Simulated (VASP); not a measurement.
# CaGe2Pd2 (I4/mmm) in VASP: single point with PBEsol

Aim: the single point of CaGe2Pd2 with PBEsol.

Everything below comes from runs of VASP 6.6.1. Logs are shortened: lines on timing, memory, paths and dates and some standing lists are left out, and cuts for length are marked.

## 1. The cell of the first run

It takes space group I4/mmm (No. 139, tetragonal). The conventional cell has a = 4.263 Å, b = 4.263 Å, c = 10.120 Å, α = 90.00°, β = 90.00°, γ = 90.00°. Within 4.3 Å of Ca (site symmetry 4/mmm) lie 10 Ge at 3.26 to 3.81 Å and 8 Pd at 3.31 Å and 4 Ca at 4.26 Å. Within 3.3 Å of Ge (site symmetry 4mm) lie 4 Pd at 2.49 Å and 1 Ge at 2.50 Å and 4 Ca at 3.26 Å. Within 3.4 Å of Pd (site symmetry -4m2) lie 4 Ge at 2.49 Å and 4 Pd at 3.01 Å and 4 Ca at 3.31 Å.

## 2. Single point, PBEsol

The input, INCAR:

```
ALGO = Normal
EDIFF = 1E-6
ENCUT = 500
GGA = PS
GGA_COMPAT = F
ISIF = 2
ISMEAR = 0
LASPH = T
LCHARG = T
LELF = T
LREAL = F
LVHAR = T
LWAVE = F
NBANDS = 37
NELM = 120
PREC = Accurate
SIGMA = 0.3
```

The input, KPOINTS:

```
k-points
0
Gamma
  12 12 12
```

The input, POSCAR:

```
CaGe2Pd2
1.0
   -2.1315516566      2.1315516566      5.0598544201
    2.1315516566     -2.1315516566      5.0598544201
    2.1315516566      2.1315516566     -5.0598544201
Ca Ge Pd
1 2 2
Direct
    0.0000000000      0.0000000000      0.0000000000
    0.3767245713      0.3767245713      0.0000000000
    0.6232754287      0.6232754287      0.0000000000
    0.7500000000      0.2500000000      0.5000000000
    0.2500000000      0.7500000000      0.5000000000
```

Potentials or basis: VASP PAW PBE potentials, release 64 (Ca_sv, Ge_d, Pd).

Run with:

```bash
$ cat potpaw_PBE.64/Ca_sv/POTCAR potpaw_PBE.64/Ge_d/POTCAR potpaw_PBE.64/Pd/POTCAR > POTCAR
$ mpirun -np 1 vasp_std > vasp.out
```

OUTCAR:

```text
EDIFF = 1E-6
   ENCUT = 500
   GGA = PS
   ISIF = 2
   ISMEAR = 0
   LASPH = T
   LREAL = F
   NELM = 120
   PREC = Accurate

 ion  position               nearest neighbor table
   1  0.000  0.000  0.000-   4 3.31   5 3.31   4 3.31   5 3.31   4 3.31   5 3.31   4 3.31   5 3.31

   2  0.377  0.377  0.000-   4 2.49   5 2.49   5 2.49   4 2.49   3 2.50
   3  0.623  0.623  0.000-   5 2.49   4 2.49   4 2.49   5 2.49   2 2.50
   4  0.750  0.250  0.500-   2 2.49   3 2.49   2 2.49   3 2.49   5 3.01   5 3.01   5 3.01   5 3.01
                             1 3.31   1 3.31   1 3.31   1 3.31
   5  0.250  0.750  0.500-   2 2.49   3 2.49   2 2.49   3 2.49   4 3.01   4 3.01   4 3.01   4 3.01
                             1 3.31   1 3.31   1 3.31   1 3.31

  LATTYP: Found a body centered tetragonal cell.
 ALAT       =     4.2631033132
 C/A-ratio  =     2.3737892556

  Lattice vectors:

 A1 = (  -2.1315516566,   2.1315516566,   5.0598544201)
 A2 = (   2.1315516566,  -2.1315516566,   5.0598544201)
 A3 = (   2.1315516566,   2.1315516566,  -5.0598544201)

Analysis of symmetry for initial positions (statically):
=====================================================================
 Subroutine PRICEL returns:
 Original cell was already a primitive cell.

 Routine SETGRP: Setting up the symmetry group for a
 body centered tetragonal supercell.

 Subroutine GETGRP returns: Found 16 space group operations
 (whereof 16 operations were pure point group operations)
 out of a pool of 16 trial point group operations.

The static configuration has the point symmetry D_4h.

Analysis of symmetry for dynamics (positions and initial velocities):
=====================================================================
 Subroutine PRICEL returns:
 Original cell was already a primitive cell.

 Routine SETGRP: Setting up the symmetry group for a
 body centered tetragonal supercell.

 Subroutine GETGRP returns: Found 16 space group operations
 (whereof 16 operations were pure point group operations)
 out of a pool of 16 trial point group operations.

The dynamic configuration has the point symmetry D_4h.

 Subroutine INISYM returns: Found 16 space group operations
 (whereof 16 operations are pure point group operations),
 and found     1 'primitive' translations

----------------------------------------------------------------------------------------

                                     Primitive cell

  volume of cell :      91.9580

  direct lattice vectors                    reciprocal lattice vectors
    -2.131551657  2.131551657  5.059854420     0.000000000  0.234570904  0.098817072
     2.131551657 -2.131551657  5.059854420     0.234570904  0.000000000  0.098817072
     2.131551657  2.131551657 -5.059854420     0.234570904  0.234570904  0.000000000

  length of vectors
     5.889749713  5.889749713  5.889749713     0.254535504  0.254535504  0.331733354

  position of ions in fractional coordinates (direct lattice)
     0.000000000  0.000000000  0.000000000
     0.376724571  0.376724571  0.000000000
     0.623275429  0.623275429  0.000000000
     0.750000000  0.250000000  0.500000000
     0.250000000  0.750000000  0.500000000

  ion indices of the primitive-cell ions
   primitive index   ion index
                 1           1
                 2           2
                 3           3
                 4           4
                 5           5

----------------------------------------------------------------------------------------

 KPOINTS: k-points

Automatic generation of k-mesh.
 Grid dimensions read from file:
 generate k-points for:   12   12   12

 Generating k-lattice:

  Cartesian coordinates                     Fractional coordinates (reciprocal lattice)
     0.000000000  0.019547575  0.008234756     0.083333333  0.000000000  0.000000000
     0.019547575  0.000000000  0.008234756     0.000000000  0.083333333  0.000000000
     0.019547575  0.019547575  0.000000000     0.000000000  0.000000000  0.083333333

  Length of vectors
     0.021211292  0.021211292  0.027644446

  Shift w.r.t. Gamma in fractional coordinates (k-lattice)
     0.000000000  0.000000000  0.000000000

 Subroutine IBZKPT returns following result:
 ===========================================

 Found    163 irreducible k-points:

 Following reciprocal coordinates:
            Coordinates               Weight
  0.000000  0.000000  0.000000      1.000000
  0.083333 -0.000000  0.000000      8.000000
  0.166667 -0.000000  0.000000      8.000000
  0.250000 -0.000000  0.000000      8.000000
  0.333333 -0.000000  0.000000      8.000000
  0.416667  0.000000 -0.000000      8.000000
[... 16 lines left out ...]
  0.500000  0.166667  0.000000     16.000000
 -0.416667  0.166667  0.000000     16.000000
 [... further k-points ...]
   k-points           NKPTS =    163   k-points in BZ     NKDIM =    163   number of bands    NBANDS=     37
   number of dos      NEDOS =    301   number of ions     NIONS =      5
   total plane-waves  NPLWV = 110592
   dimension x,y,z NGX =    48 NGY =   48 NGZ =   48
   dimension x,y,z NGXF=    96 NGYF=   96 NGZF=   96
   ions per type =               1   2   2
   NGX,Y,Z   is equivalent  to a cutoff of  13.55, 13.55, 13.55 a.u.
   NGXF,Y,Z  is equivalent  to a cutoff of  27.10, 27.10, 27.10 a.u.
 SYSTEM =  unknown system
   PREC   = accura    normal or accurate (medium, high low for compatibility)
   ISTART =      0    job   : 0-new  1-cont  2-samecut
   ICHARG =      2    charge: 1-file 2-atom 10-const
   ISPIN  =      1    spin polarized calculation?
   LNONCOLLINEAR =      F non collinear calculations
   LSORBIT =      F    spin-orbit coupling
   LASPH  =      T    aspherical Exc in radial PAW
   ENCUT  =  500.0 eV  36.75 Ry    6.06 a.u.  10.74 10.74 10.74*2*pi/ulx,y,z
   NELM   =    120;   NELMIN=  2; NELMDL= -5     # of ELM steps
   EDIFF  = 0.1E-05   stopping-criterion for ELM
   LREAL  =      F    real-space projection
   EDIFFG = 0.1E-04   stopping-criterion for IOM
   NSW    =      0    number of steps for IOM
   IBRION =     -1    ionic relax: 0-MD 1-quasi-New 2-CG
   NFREE  =      0    steps in history (QN), initial steepest desc. (CG)
   ISIF   =      2    stress and relaxation
   ISYM   =      2    0-nonsym 1-usesym 2-fastsym
   POTIM  = 0.5000    time-step for ionic-motion
   TEBEG  =    0.0;   TEEND  =   0.0 temperature during run
   PSTRESS=    0.0 pullay stress
   NELECT =      58.0000    total number of electrons
   NUPDOWN=      -1.0000    fix difference up-down
   EMIN   =  10.00;   EMAX   =-10.00  energy-range for DOS
   EFERMI =   0.00;   METHOD = LEGACY
   ISMEAR =     0;   SIGMA  =   0.30  broadening in eV -4-tet -1-fermi 0-gaus
   EFERMI_NEDOS =   21; number of points for ismear=-14 and -15
   IALGO  =     38    algorithm
   IMIX   =      4    mixing-type and parameters
     AMIX     =   0.40;   BMIX     =  1.00
     AMIX_MAG =   1.60;   BMIX_MAG =  1.00
  volume/ion in A,a.u.               =      18.39       124.11
  Fermi-wavevector in a.u.,A,eV,Ry     =   1.403958  2.653097 26.818434  1.971099
  Thomas-Fermi vector in A             =   2.526568
   LORBIT       =      0    0 simple, 1 ext, 2 COOP (PROOUT), +10 PAW based schemes
   GGA     = PS    functional components
   LHFCALC =     F    Hartree Fock is set to
   AEXX    =    0.0000 exact exchange contribution
   IVDW    =     0    specifies the selected vdW correction
   LEPSILON=     F    determine dielectric tensor
   LRPA    =     F    only Hartree local field effects (RPA)
 non-spin polarized calculation
 Gauss-broadening in eV      SIGMA  =   0.30
  energy-cutoff  :      500.00
  volume of cell :       91.96
 maximum number of plane-waves:      2352
 NGX is ok and might be reduce to    48
   NGX = 21   NGY = 21   NGZ = 21

 number of electron      58.0000011 magnetization

 Free energy of the ion-electron system (eV)
  ---------------------------------------------------
  ext. energy  EPLUGINS =         0.00000000
  ---------------------------------------------------
  free energy    TOTEN  =       -27.69865513 eV

  energy without entropy =      -27.58058615  energy(sigma->0) =      -27.63962064

 E-fermi :   7.0374     XC(G=0): -11.4912

 val. band max:        7.0284066852   @ k =  -0.3333  -0.3333   0.1667
 cond. band min:       7.0395048373   @ k =   0.1667  -0.0000   0.0000
 fundamental gap:      0.0110981521
 Fermi energy:         7.0374121940

 k-point     1 :       0.0000    0.0000    0.0000
  band No.  band energies     occupation
      1     -33.6230      2.00000
      2     -17.4570      2.00000
      3     -17.3857      2.00000
      4     -17.3857      2.00000
      5     -17.3294      2.00000
      6     -17.3223      2.00000
[... 29 lines left out ...]
     36      11.7928      0.00000
     37      12.0092      0.00000

 k-point     2 :       0.0833   -0.0000    0.0000
  band No.  band energies     occupation
      1     -33.6229      2.00000
      2     -17.4571      2.00000
      3     -17.3860      2.00000
      4     -17.3858      2.00000
      5     -17.3294      2.00000
      6     -17.3221      2.00000
[... 29 lines left out ...]
     36      11.6793      0.00000
     37      11.9889      0.00000

 k-point     3 :       0.1667   -0.0000    0.0000
  band No.  band energies     occupation
      1     -33.6226      2.00000
      2     -17.4571      2.00000
      3     -17.3868      2.00000
      4     -17.3859      2.00000
      5     -17.3295      2.00000
      6     -17.3215      2.00000
[... 29 lines left out ...]
     36      11.7684      0.00000
     37      12.2575      0.00000

 k-point     4 :       0.2500   -0.0000    0.0000
  band No.  band energies     occupation
      1     -33.6221      2.00000
      2     -17.4572      2.00000
      3     -17.3879      2.00000
      4     -17.3860      2.00000
      5     -17.3295      2.00000
      6     -17.3208      2.00000
[... 29 lines left out ...]
     36      11.9798      0.00000
     37      12.1047      0.00000
[... 683 lines left out ...]
      1     -33.6209      2.00000
      2     -17.4572      2.00000
      3     -17.3903      2.00000
      4     -17.3875      2.00000
      5     -17.3292      2.00000
      6     -17.3190      2.00000
[... 29 lines left out ...]
     36      11.8375      0.00000
     37      12.4535      0.00000

 k-point    23 :       0.5000    0.1667    0.0000
  band No.  band energies     occupation
      1     -33.6208      2.00000
      2     -17.4571      2.00000
      3     -17.3905      2.00000
      4     -17.3874      2.00000
      5     -17.3290      2.00000
      6     -17.3190      2.00000
[... 29 lines left out ...]
     36      11.6893      0.00000
     37      12.4576      0.00000

 k-point    24 :      -0.4167    0.1667    0.0000
  band No.  band energies     occupation
      1     -33.6209      2.00000
      2     -17.4571      2.00000
      3     -17.3901      2.00000
      4     -17.3873      2.00000
      5     -17.3288      2.00000
      6     -17.3194      2.00000
[... 29 lines left out ...]
     36      11.8050      0.00000
     37      12.4220      0.00000

 [... further k-points ...]

------------------------ aborting loop because EDIFF is reached ----------------------------------------

  FORCE on cell =-STRESS in cart. coord.  units (eV):
  Direction    XX          YY          ZZ          XY          YZ          ZX
  --------------------------------------------------------------------------------------
  -------------------------------------------------------------------------------------
  Total        0.0678501      0.0678501      0.0549170      0.0000000      0.0000000      0.0000000
  in kB        1.1821472      1.1821472      0.9568136      0.0000000      0.0000000      0.0000000
  external PRESSURE =       1.1070360 kB  Pullay stress =       0.0000000 kB

 VOLUME and BASIS-vectors are now :
 -----------------------------------------------------------------------------
  energy-cutoff  :      500.00
  volume of cell :       91.96
      direct lattice vectors                 reciprocal lattice vectors
    -2.131551657  2.131551657  5.059854420     0.000000000  0.234570904  0.098817072
     2.131551657 -2.131551657  5.059854420     0.234570904  0.000000000  0.098817072
     2.131551657  2.131551657 -5.059854420     0.234570904  0.234570904  0.000000000

 POSITION                                       TOTAL-FORCE (eV/Angst)
 -----------------------------------------------------------------------------------
      0.00000      0.00000      0.00000         0.000000      0.000000     -0.000000
      0.00000      0.00000      3.81234        -0.000000     -0.000000      0.013519
      0.00000      0.00000      6.30737         0.000000      0.000000     -0.013519
      0.00000      2.13155      2.52993         0.000000      0.000000     -0.000000
      2.13155      0.00000      2.52993         0.000000      0.000000     -0.000000
 -----------------------------------------------------------------------------------
    total drift:                               -0.000000     -0.000000      0.000000

  FREE ENERGIE OF THE ION-ELECTRON SYSTEM (eV)
  ---------------------------------------------------
  free  energy   TOTEN  =       -27.6986551280 eV

  energy  without entropy=      -27.5805861541  energy(sigma->0) =      -27.63962064
```

It took 30 min on 1 thread of Intel Xeon 8259CL, shared host; peak memory 0.69 GiB.

Results:

```yaml
Free_energy: -27.6987 eV
Pressure: 0.1 GPa
Largest_force: 0.014 eV/Å
Band_gap_on_the_k_mesh: zero (bands 29 and 30 overlap by 1.76 eV)
```

Forces on the atoms (eV/Å):
```
Ca   0.000  0.000  0.000
Ge   0.000  0.000  0.014
Ge   0.000  0.000 -0.014
Pd   0.000  0.000  0.000
Pd   0.000  0.000  0.000
```

Caveat: so wide a smearing shifts energies and pressures; the PAW data sets were made with another functional, which shifts forces and pressure a little.
